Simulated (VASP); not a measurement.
# CdAg (Pm-3m) in VASP: a series of runs

CdAg is run at these levels: r2SCAN; tasks: relaxation of the atoms.

Everything below comes from runs of VASP 6.6.1. Logs are shortened: lines on timing, memory, paths and dates and some standing lists are left out, and cuts for length are marked.

### Step 1. The cell of the first run

The structure is cubic, space group Pm-3m (No. 221). The conventional cell has a = 3.323 Å, b = 3.323 Å, c = 3.323 Å, α = 90.00°, β = 90.00°, γ = 90.00°. Within 3.8 Å of Cd (site symmetry m-3m) lie 8 Ag at 2.88 Å and 6 Cd at 3.32 Å. Ag (site symmetry m-3m) has 8 Cd at 2.88 Å and 6 Ag at 3.32 Å within 3.8 Å.

### Step 2. Relaxation of the atoms, r2SCAN

POSCAR

```
CdAg
1.0
    3.3231941900      0.0000000000      0.0000000000
    0.0000000000      3.3231941900      0.0000000000
    0.0000000000      0.0000000000      3.3231941900
Cd Ag
1 1
Direct
    0.5000000000      0.5000000000      0.5000000000
    0.0000000000      0.0000000000      0.0000000000
```

INCAR.step1

```
SYSTEM = CdAg
PREC = Accurate
ENCUT = 520
ISMEAR = -1
SIGMA = 0.1
LREAL = .False.
LASPH = .True.
NELM = 100
GGA = PE
ALGO = Normal
EDIFF = 1E-4
LWAVE = .True.
LCHARG = .False.
```

INCAR.step2

```
SYSTEM = CdAg
PREC = Accurate
ENCUT = 520
EDIFF = 1E-7
ISMEAR = -1
SIGMA = 0.1
LREAL = .False.
LASPH = .True.
NELM = 100
ALGO = Normal
ISIF = 2
LWAVE = .False.
LCHARG = .False.
METAGGA = R2SCAN
LMIXTAU = .True.
IBRION = 2
NSW = 50
EDIFFG = -0.01
ISTART = 1
```

KPOINTS

```
regular mesh
0
Gamma
  10 10 10
  0 0 0
```

Potentials or basis: VASP PAW PBE potentials, release 64 (Cd, Ag).

On the command line:

```sh
> cat potpaw_PBE.64/Cd/POTCAR potpaw_PBE.64/Ag/POTCAR > POTCAR
> cp INCAR.step1 INCAR
> mpirun -np 1 vasp_std > vasp.out
> cp INCAR.step2 INCAR
> mpirun -np 1 vasp_std > vasp.out
```

OUTCAR:

```text
SYSTEM = CdAg
   PREC = Accurate
   ENCUT = 520
   EDIFF = 1E-7
   ISMEAR = -1
   LREAL = .False.
   LASPH = .True.
   NELM = 100
   ISIF = 2
   METAGGA = R2SCAN
   IBRION = 2
   NSW = 50
   EDIFFG = -0.01
   ISTART = 1

 ion  position               nearest neighbor table
   1  0.500  0.500  0.500-   2 2.88   2 2.88   2 2.88   2 2.88   2 2.88   2 2.88   2 2.88   2 2.88

   2  0.000  0.000  0.000-   1 2.88   1 2.88   1 2.88   1 2.88   1 2.88   1 2.88   1 2.88   1 2.88

  LATTYP: Found a simple cubic cell.
 ALAT       =     3.3231941900

  Lattice vectors:

 A1 = (   3.3231941900,   0.0000000000,   0.0000000000)
 A2 = (   0.0000000000,   3.3231941900,   0.0000000000)
 A3 = (   0.0000000000,   0.0000000000,   3.3231941900)

Analysis of symmetry for initial positions (statically):
=====================================================================
 Subroutine PRICEL returns:
 Original cell was already a primitive cell.

 Routine SETGRP: Setting up the symmetry group for a
 simple cubic supercell.

 Subroutine GETGRP returns: Found 48 space group operations
 (whereof 48 operations were pure point group operations)
 out of a pool of 48 trial point group operations.

The static configuration has the point symmetry O_h .

Analysis of symmetry for dynamics (positions and initial velocities):
=====================================================================
 Subroutine PRICEL returns:
 Original cell was already a primitive cell.

 Routine SETGRP: Setting up the symmetry group for a
 simple cubic supercell.

 Subroutine GETGRP returns: Found 48 space group operations
 (whereof 48 operations were pure point group operations)
 out of a pool of 48 trial point group operations.

The dynamic configuration has the point symmetry O_h .

 Subroutine INISYM returns: Found 48 space group operations
 (whereof 48 operations are pure point group operations),
 and found     1 'primitive' translations

----------------------------------------------------------------------------------------

                                     Primitive cell

  volume of cell :      36.7001

  direct lattice vectors                    reciprocal lattice vectors
     3.323194190  0.000000000  0.000000000     0.300915307  0.000000000  0.000000000
     0.000000000  3.323194190  0.000000000     0.000000000  0.300915307  0.000000000
     0.000000000  0.000000000  3.323194190     0.000000000  0.000000000  0.300915307

  length of vectors
     3.323194190  3.323194190  3.323194190     0.300915307  0.300915307  0.300915307

  position of ions in fractional coordinates (direct lattice)
     0.500000000  0.500000000  0.500000000
     0.000000000  0.000000000  0.000000000

  ion indices of the primitive-cell ions
   primitive index   ion index
                 1           1
                 2           2

----------------------------------------------------------------------------------------

 KPOINTS: regular mesh

Automatic generation of k-mesh.
 Grid dimensions read from file:
 generate k-points for:   10   10   10

 Generating k-lattice:

  Cartesian coordinates                     Fractional coordinates (reciprocal lattice)
     0.030091531  0.000000000  0.000000000     0.100000000  0.000000000  0.000000000
     0.000000000  0.030091531  0.000000000     0.000000000  0.100000000  0.000000000
     0.000000000  0.000000000  0.030091531     0.000000000  0.000000000  0.100000000

  Length of vectors
     0.030091531  0.030091531  0.030091531

  Shift w.r.t. Gamma in fractional coordinates (k-lattice)
     0.000000000  0.000000000  0.000000000

 Subroutine IBZKPT returns following result:
 ===========================================

 Found     56 irreducible k-points:

 Following reciprocal coordinates:
            Coordinates               Weight
  0.000000  0.000000  0.000000      1.000000
  0.100000  0.000000  0.000000      6.000000
  0.200000  0.000000  0.000000      6.000000
  0.300000  0.000000  0.000000      6.000000
  0.400000  0.000000  0.000000      6.000000
  0.500000  0.000000  0.000000      3.000000
[... 16 lines left out ...]
  0.200000  0.100000  0.100000     24.000000
  0.300000  0.100000  0.100000     24.000000
 [... further k-points ...]
   k-points           NKPTS =     56   k-points in BZ     NKDIM =     56   number of bands    NBANDS=     15
   number of dos      NEDOS =    301   number of ions     NIONS =      2
   total plane-waves  NPLWV =  21952
   dimension x,y,z NGX =    28 NGY =   28 NGZ =   28
   dimension x,y,z NGXF=    56 NGYF=   56 NGZF=   56
   ions per type =               1   1
   NGX,Y,Z   is equivalent  to a cutoff of  14.01, 14.01, 14.01 a.u.
   NGXF,Y,Z  is equivalent  to a cutoff of  28.01, 28.01, 28.01 a.u.
 SYSTEM =  CdAg
   PREC   = accura    normal or accurate (medium, high low for compatibility)
   ISTART =      1    job   : 0-new  1-cont  2-samecut
   ICHARG =      0    charge: 1-file 2-atom 10-const
   ISPIN  =      1    spin polarized calculation?
[... 31 lines left out ...]
   LHFCALC =     F    Hartree Fock is set to
   AEXX    =    0.0000 exact exchange contribution
   IVDW    =     0    specifies the selected vdW correction
   LEPSILON=     F    determine dielectric tensor
   LRPA    =     F    only Hartree local field effects (RPA)
 conjugate gradient relaxation of ions
 non-spin polarized calculation
  energy-cutoff  :      520.00
  volume of cell :       36.70
 maximum number of plane-waves:      1021
 NGX is ok and might be reduce to    28
   NGX = 13   NGY = 13   NGZ = 13

 number of electron      23.0000000 magnetization

 Free energy of the ion-electron system (eV)
  ---------------------------------------------------
  ext. energy  EPLUGINS =         0.00000000
  ---------------------------------------------------
  free energy    TOTEN  =       -41.57312952 eV

  energy without entropy =      -41.55404936  energy(sigma->0) =      -41.56358944

 E-fermi :   5.9722     XC(G=0): -12.7171

 val. band max:        5.9553708042   @ k =   0.4000   0.4000   0.4000
 cond. band min:       6.0529415760   @ k =   0.3000   0.1000   0.1000
 fundamental gap:      0.0975707718
 Fermi energy:         5.9721817675

 k-point     1 :       0.0000    0.0000    0.0000
  band No.  band energies     occupation
      1      -4.0706      2.00000
      2      -4.0706      2.00000
      3      -3.3273      2.00000
      4      -3.3273      2.00000
      5      -3.3273      2.00000
      6      -3.2633      2.00000
      7       0.3282      2.00000
      8       0.3282      2.00000
      9       1.2528      2.00000
     10       1.2528      2.00000
     11       1.2528      2.00000
     12      11.2624      0.00000
     13      11.2624      0.00000
     14      11.2624      0.00000
     15      16.1531      0.00000

 k-point     2 :       0.1000    0.0000    0.0000
  band No.  band energies     occupation
      1      -4.0490      2.00000
      2      -4.0166      2.00000
      3      -3.3403      2.00000
      4      -3.3403      2.00000
      5      -3.3156      2.00000
      6      -3.1008      2.00000
      7       0.3066      2.00000
      8       0.3640      2.00000
      9       1.1803      2.00000
     10       1.1803      2.00000
     11       1.2372      2.00000
     12      10.0249      0.00000
     13      11.5436      0.00000
     14      11.5436      0.00000
     15      16.4560      0.00000

 k-point     3 :       0.2000    0.0000    0.0000
  band No.  band energies     occupation
      1      -3.9915      2.00000
      2      -3.8815      2.00000
      3      -3.3742      2.00000
      4      -3.3742      2.00000
      5      -3.2843      2.00000
      6      -2.6142      2.00000
      7       0.2487      2.00000
      8       0.4637      2.00000
      9       0.9997      2.00000
     10       0.9997      2.00000
     11       1.1959      2.00000
     12       7.8308      0.00000
     13      12.3464      0.00000
     14      12.3464      0.00000
     15      16.5919      0.00000
[... 343 lines left out ...]
 k-point    23 :       0.2000    0.1000    0.1000
  band No.  band energies     occupation
      1      -3.9093      2.00000
      2      -3.8173      2.00000
      3      -3.4450      2.00000
      4      -3.4095      2.00000
      5      -3.3269      2.00000
      6      -2.2597      2.00000
      7       0.3217      2.00000
      8       0.4668      2.00000
      9       0.8807      2.00000
     10       0.9765      2.00000
     11       1.1653      2.00000
     12       8.2662      0.00000
     13      11.1097      0.00000
     14      11.2534      0.00000
     15      18.4590      0.00000

 k-point    24 :       0.3000    0.1000    0.1000
  band No.  band energies     occupation
      1      -3.8467      2.00000
      2      -3.6531      2.00000
      3      -3.5196      2.00000
      4      -3.4566      2.00000
      5      -3.3066      2.00000
      6      -1.5129      2.00000
      7       0.2749      2.00000
      8       0.5316      2.00000
      9       0.7621      2.00000
     10       0.8906      2.00000
     11       1.1382      2.00000
     12       6.0529      0.61681
     13      12.0614      0.00000
     14      12.3339      0.00000
     15      18.2058      0.00000

 [... further k-points ...]
[... 5 lines left out ...]
  --------------------------------------------------------------------------------------
  -------------------------------------------------------------------------------------
  Total        0.5277394      0.5277394      0.5277394      0.0000000     -0.0000000      0.0000000
  in kB       23.0389638     23.0389638     23.0389638      0.0000000     -0.0000000      0.0000000
  external PRESSURE =      23.0389638 kB  Pullay stress =       0.0000000 kB

 VOLUME and BASIS-vectors are now :
 -----------------------------------------------------------------------------
  energy-cutoff  :      520.00
  volume of cell :       36.70
      direct lattice vectors                 reciprocal lattice vectors
     3.323194190  0.000000000  0.000000000     0.300915307  0.000000000  0.000000000
     0.000000000  3.323194190  0.000000000     0.000000000  0.300915307  0.000000000
     0.000000000  0.000000000  3.323194190     0.000000000  0.000000000  0.300915307

 POSITION                                       TOTAL-FORCE (eV/Angst)
 -----------------------------------------------------------------------------------
      1.66160      1.66160      1.66160         0.000000      0.000000      0.000000
      0.00000      0.00000      0.00000         0.000000      0.000000      0.000000
 -----------------------------------------------------------------------------------
    total drift:                                0.000000      0.000000      0.000000

  FREE ENERGIE OF THE ION-ELECTRON SYSTEM (eV)
  ---------------------------------------------------
  free  energy   TOTEN  =       -41.5731295173 eV

  energy  without entropy=      -41.5540493603  energy(sigma->0) =      -41.56358944

 reached required accuracy - stopping structural energy minimisation
```

Run time: 68 s. Hardware: 1 thread of Intel Xeon 6975P-C (Granite Rapids), shared host; peak memory 0.19 GiB.

Results:

```yaml
Free_energy: -41.5731 eV
Pressure_after_relaxing: 2.3 GPa
Band_gap_on_the_k_mesh: zero (an odd number of electrons rules out a gap without spin polarisation)
```

Final structure:
```yaml
crystal:
  lattice:
    - [3.32319, 0.00000, 0.00000]
    - [0.00000, 3.32319, 0.00000]
    - [0.00000, 0.00000, 3.32319]
  atoms:
    - { symbol: Cd, position: [0.50000, 0.50000, 0.50000] }
    - { symbol: Ag, position: [0.00000, 0.00000, 0.00000] }
```

Levels at points of the mesh, in eV from the Fermi level:
| k point | band 9 | band 10 | band 11 | band 12 | band 13 | band 14 | band 15 |
| --- | --- | --- | --- | --- | --- | --- | --- |
| (0.00, 0.00, 0.00) | -4.72 | -4.72 | -4.72 | 5.29 | 5.29 | 5.29 | 10.18 |
| (0.50, 0.00, 0.00) | -5.39 | -4.95 | -4.89 | -3.13 | 10.81 | 10.81 | 11.15 |
| (0.50, 0.50, 0.00) | -4.83 | -4.47 | -1.59 | -1.59 | 1.45 | 1.91 | 11.91 |
| (0.50, 0.50, 0.50) | -4.44 | -4.44 | 2.67 | 4.23 | 4.23 | 4.23 | 4.37 |

Caveat: the relaxation stopped at its first step, so nothing moved; the PAW data sets were made with another functional, which shifts forces and pressure a little.

### Step 3. Relaxation of the atoms, r2SCAN

This run uses another cell than the first one, of 18.72 Å³/atom.

POSCAR

```
CdAg
1.0
    3.3456488800      0.0000000000      0.0000000000
    0.0000000000      3.3456488800      0.0000000000
    0.0000000000      0.0000000000      3.3456488800
Cd Ag
1 1
Direct
    0.5000000000      0.5000000000      0.5000000000
    0.0000000000      0.0000000000      0.0000000000
```

INCAR.step1

```
PREC = Accurate ; ENCUT = 520
ISMEAR = -1 ; SIGMA = 0.1
LREAL = False ; LASPH = True
NELM = 80 ; GGA = PE
ALGO = Normal ; EDIFF = 1E-4
LWAVE = True ; LCHARG = False
```

INCAR.step2

```
PREC = Accurate ; ENCUT = 520
EDIFF = 1E-6 ; ISMEAR = -1
SIGMA = 0.1 ; LREAL = False
LASPH = True ; NELM = 80
ALGO = Normal ; ISIF = 2
LWAVE = False ; LCHARG = False
METAGGA = R2SCAN ; LMIXTAU = True
IBRION = 2 ; NSW = 50
EDIFFG = -0.01 ; ISTART = 1
```

KPOINTS

```
regular mesh
0
Gamma
  10 10 10
```

Potentials or basis: VASP PAW PBE potentials, release 64 (Cd, Ag).

On the command line:

```sh
> cat potpaw_PBE.64/Cd/POTCAR potpaw_PBE.64/Ag/POTCAR > POTCAR
> cp INCAR.step1 INCAR
> mpirun -np 1 vasp_std > vasp.out
> cp INCAR.step2 INCAR
> mpirun -np 1 vasp_std > vasp.out
```

Run time: 70 s. Hardware: 1 thread of Intel Xeon 6975P-C (Granite Rapids), shared host; peak memory 0.18 GiB.

Results (log left out):

- Free energy: -41.5795 eV
- Pressure after relaxing: 0.4 GPa
- Band gap on the k mesh: zero (an odd number of electrons rules out a gap without spin polarisation)

Final structure:
```
Cd Ag
1.0
     3.34565    0.00000    0.00000
     0.00000    3.34565    0.00000
     0.00000    0.00000    3.34565
Cd Ag
1 1
Direct
  0.50000 0.50000 0.50000
  0.00000 0.00000 0.00000
```

Levels at points of the mesh, in eV from the Fermi level:
```
           k point  band 10  band 11  band 12  band 13  band 14  band 15
(0.00, 0.00, 0.00)    -4.67    -4.67     5.25     5.25     5.25     9.92
(0.50, 0.00, 0.00)    -4.88    -4.83    -3.09    10.64    10.64    11.01
(0.50, 0.50, 0.00)    -4.43    -1.52    -1.52     1.36     1.85    11.75
(0.50, 0.50, 0.50)    -4.40     2.58     4.20     4.20     4.20     4.31
```

Caveat: the relaxation stopped at its first step, so nothing moved; the PAW data sets were made with another functional, which shifts forces and pressure a little.

### Step 4. Relaxation of the atoms, r2SCAN

This run uses another cell than the first one, of 19.10 Å³/atom.

POSCAR

```
CdAg
1.0
    3.3678061400      0.0000000000      0.0000000000
    0.0000000000      3.3678061400      0.0000000000
    0.0000000000      0.0000000000      3.3678061400
Cd Ag
1 1
Direct
    0.5000000000      0.5000000000      0.5000000000
    0.0000000000      0.0000000000      0.0000000000
```

INCAR.step1

```
SYSTEM = CdAg
PREC = Accurate
ENCUT = 520
ISMEAR = -1
SIGMA = 0.1
LREAL = .FALSE.
LASPH = .TRUE.
NELM = 80
GGA = PE
ALGO = Normal
EDIFF = 1E-4
LWAVE = .TRUE.
LCHARG = .FALSE.
```

INCAR.step2

```
SYSTEM = CdAg
PREC = Accurate
ENCUT = 520
EDIFF = 1E-6
ISMEAR = -1
SIGMA = 0.1
LREAL = .FALSE.
LASPH = .TRUE.
NELM = 80
ALGO = Normal
ISIF = 2
LWAVE = .FALSE.
LCHARG = .FALSE.
METAGGA = R2SCAN
LMIXTAU = .TRUE.
IBRION = 2
NSW = 50
EDIFFG = -0.01
ISTART = 1
```

KPOINTS

```
Automatic mesh
0
G
  10 10 10
  0 0 0
```

On the command line:

```sh
> cat potpaw_PBE.64/Cd/POTCAR potpaw_PBE.64/Ag/POTCAR > POTCAR
> cp INCAR.step1 INCAR
> mpirun -np 1 vasp_std > vasp.out
> cp INCAR.step2 INCAR
> mpirun -np 1 vasp_std > vasp.out
```

Wall time 55 s (1 thread of AMD EPYC 9R45 (Zen 5), shared host); peak memory 0.16 GiB.

Results (log left out):

```
Free energy             : -41.5774 eV
Pressure after relaxing : -1.3 GPa
Band gap on the k mesh  : zero (an odd number of electrons rules out a gap without spin polarisation)
```

Final structure:
```
Cd Ag
1.0
     3.36781    0.00000    0.00000
     0.00000    3.36781    0.00000
     0.00000    0.00000    3.36781
Cd Ag
1 1
Direct
  0.50000 0.50000 0.50000
  0.00000 0.00000 0.00000
```

Levels at points of the mesh, in eV from the Fermi level:
| k point | band 9 | band 10 | band 11 | band 12 | band 13 | band 14 | band 15 |
| --- | --- | --- | --- | --- | --- | --- | --- |
| (0.00, 0.00, 0.00) | -4.63 | -4.63 | -4.63 | 5.21 | 5.21 | 5.21 | 9.67 |
| (0.50, 0.00, 0.00) | -5.24 | -4.81 | -4.77 | -3.06 | 10.48 | 10.48 | 10.87 |
| (0.50, 0.50, 0.00) | -4.74 | -4.38 | -1.44 | -1.44 | 1.27 | 1.78 | 11.58 |
| (0.50, 0.50, 0.50) | -4.36 | -4.36 | 2.48 | 4.16 | 4.16 | 4.16 | 4.25 |

Caveat: the relaxation stopped at its first step, so nothing moved; the PAW data sets were made with another functional, which shifts forces and pressure a little.

### Step 5. Relaxation of the atoms, r2SCAN

This run uses another cell than the first one, of 19.47 Å³/atom.

POSCAR

```
CdAg
1.0
    3.3896756300      0.0000000000      0.0000000000
    0.0000000000      3.3896756300      0.0000000000
    0.0000000000      0.0000000000      3.3896756300
Cd Ag
1 1
Direct
    0.5000000000      0.5000000000      0.5000000000
    0.0000000000      0.0000000000      0.0000000000
```

INCAR.step1

```
SYSTEM = CdAg
PREC = Accurate ; ENCUT = 520
ISMEAR = -1 ; SIGMA = 0.1
LREAL = .False. ; LASPH = .True.
NELM = 100 ; GGA = PE
ALGO = Normal ; EDIFF = 1E-4
LWAVE = .True. ; LCHARG = .False.
```

INCAR.step2

```
SYSTEM = CdAg
PREC = Accurate ; ENCUT = 520
EDIFF = 1E-6 ; ISMEAR = -1
SIGMA = 0.1 ; LREAL = .False.
LASPH = .True. ; NELM = 100
ALGO = Normal ; ISIF = 2
LWAVE = .False. ; LCHARG = .False.
METAGGA = R2SCAN ; LMIXTAU = .True.
IBRION = 2 ; NSW = 50
EDIFFG = -0.01 ; ISTART = 1
```

KPOINTS

```
Automatic mesh
0
Gamma
  10 10 10
  0 0 0
```

On the command line:

```sh
> cat potpaw_PBE.64/Cd/POTCAR potpaw_PBE.64/Ag/POTCAR > POTCAR
> cp INCAR.step1 INCAR
> mpirun -np 1 vasp_std > vasp.out
> cp INCAR.step2 INCAR
> mpirun -np 1 vasp_std > vasp.out
```

Run time: 52 s. Hardware: 1 thread of AMD EPYC 9R45 (Zen 5), shared host; peak memory 0.16 GiB.

Results (log left out):

```yaml
Free_energy: -41.5681 eV
Pressure_after_relaxing: -2.8 GPa
Band_gap_on_the_k_mesh: zero (an odd number of electrons rules out a gap without spin polarisation)
```

Final structure:
```yaml
crystal:
  lattice:
    - [3.38968, 0.00000, 0.00000]
    - [0.00000, 3.38968, 0.00000]
    - [0.00000, 0.00000, 3.38968]
  atoms:
    - { symbol: Cd, position: [0.50000, 0.50000, 0.50000] }
    - { symbol: Ag, position: [0.00000, 0.00000, 0.00000] }
```

Levels at points of the mesh, in eV from the Fermi level:
| k point | band 9 | band 10 | band 11 | band 12 | band 13 | band 14 | band 15 |
| --- | --- | --- | --- | --- | --- | --- | --- |
| (0.00, 0.00, 0.00) | -4.59 | -4.59 | -4.59 | 5.17 | 5.17 | 5.17 | 9.43 |
| (0.50, 0.00, 0.00) | -5.17 | -4.75 | -4.72 | -3.03 | 10.33 | 10.33 | 10.73 |
| (0.50, 0.50, 0.00) | -4.70 | -4.35 | -1.37 | -1.37 | 1.19 | 1.72 | 11.43 |
| (0.50, 0.50, 0.50) | -4.32 | -4.32 | 2.38 | 4.13 | 4.13 | 4.13 | 4.19 |

Caveat: the relaxation stopped at its first step, so nothing moved; the PAW data sets were made with another functional, which shifts forces and pressure a little.

### Step 6. The runs side by side

| cell | gap on the mesh (eV) | pressure (GPa) |
| --- | --- | --- |
| atoms relaxed from a = 3.323 Å, 2 atoms | none | 2.3 |
| atoms relaxed from a = 3.346 Å, 2 atoms | none | 0.4 |
| atoms relaxed from a = 3.368 Å, 2 atoms | none | -1.3 |
| atoms relaxed from a = 3.390 Å, 2 atoms | none | -2.8 |

Alike in all rows: task relaxation of the atoms; level r2SCAN; potentials or basis VASP PAW PBE potentials, release 64 (Cd, Ag); no spin polarisation; k mesh 10 × 10 × 10; cutoff (eV) 520; smearing fermi-dirac 0.1 eV.

Caveats: the relaxation stopped at its first step, so nothing moved; the PAW data sets were made with another functional, which shifts forces and pressure a little.

Absolute energies hang on the potentials; compare differences alone.

The gap in the log of VASP goes by the Fermi energy; the results here count the filled bands.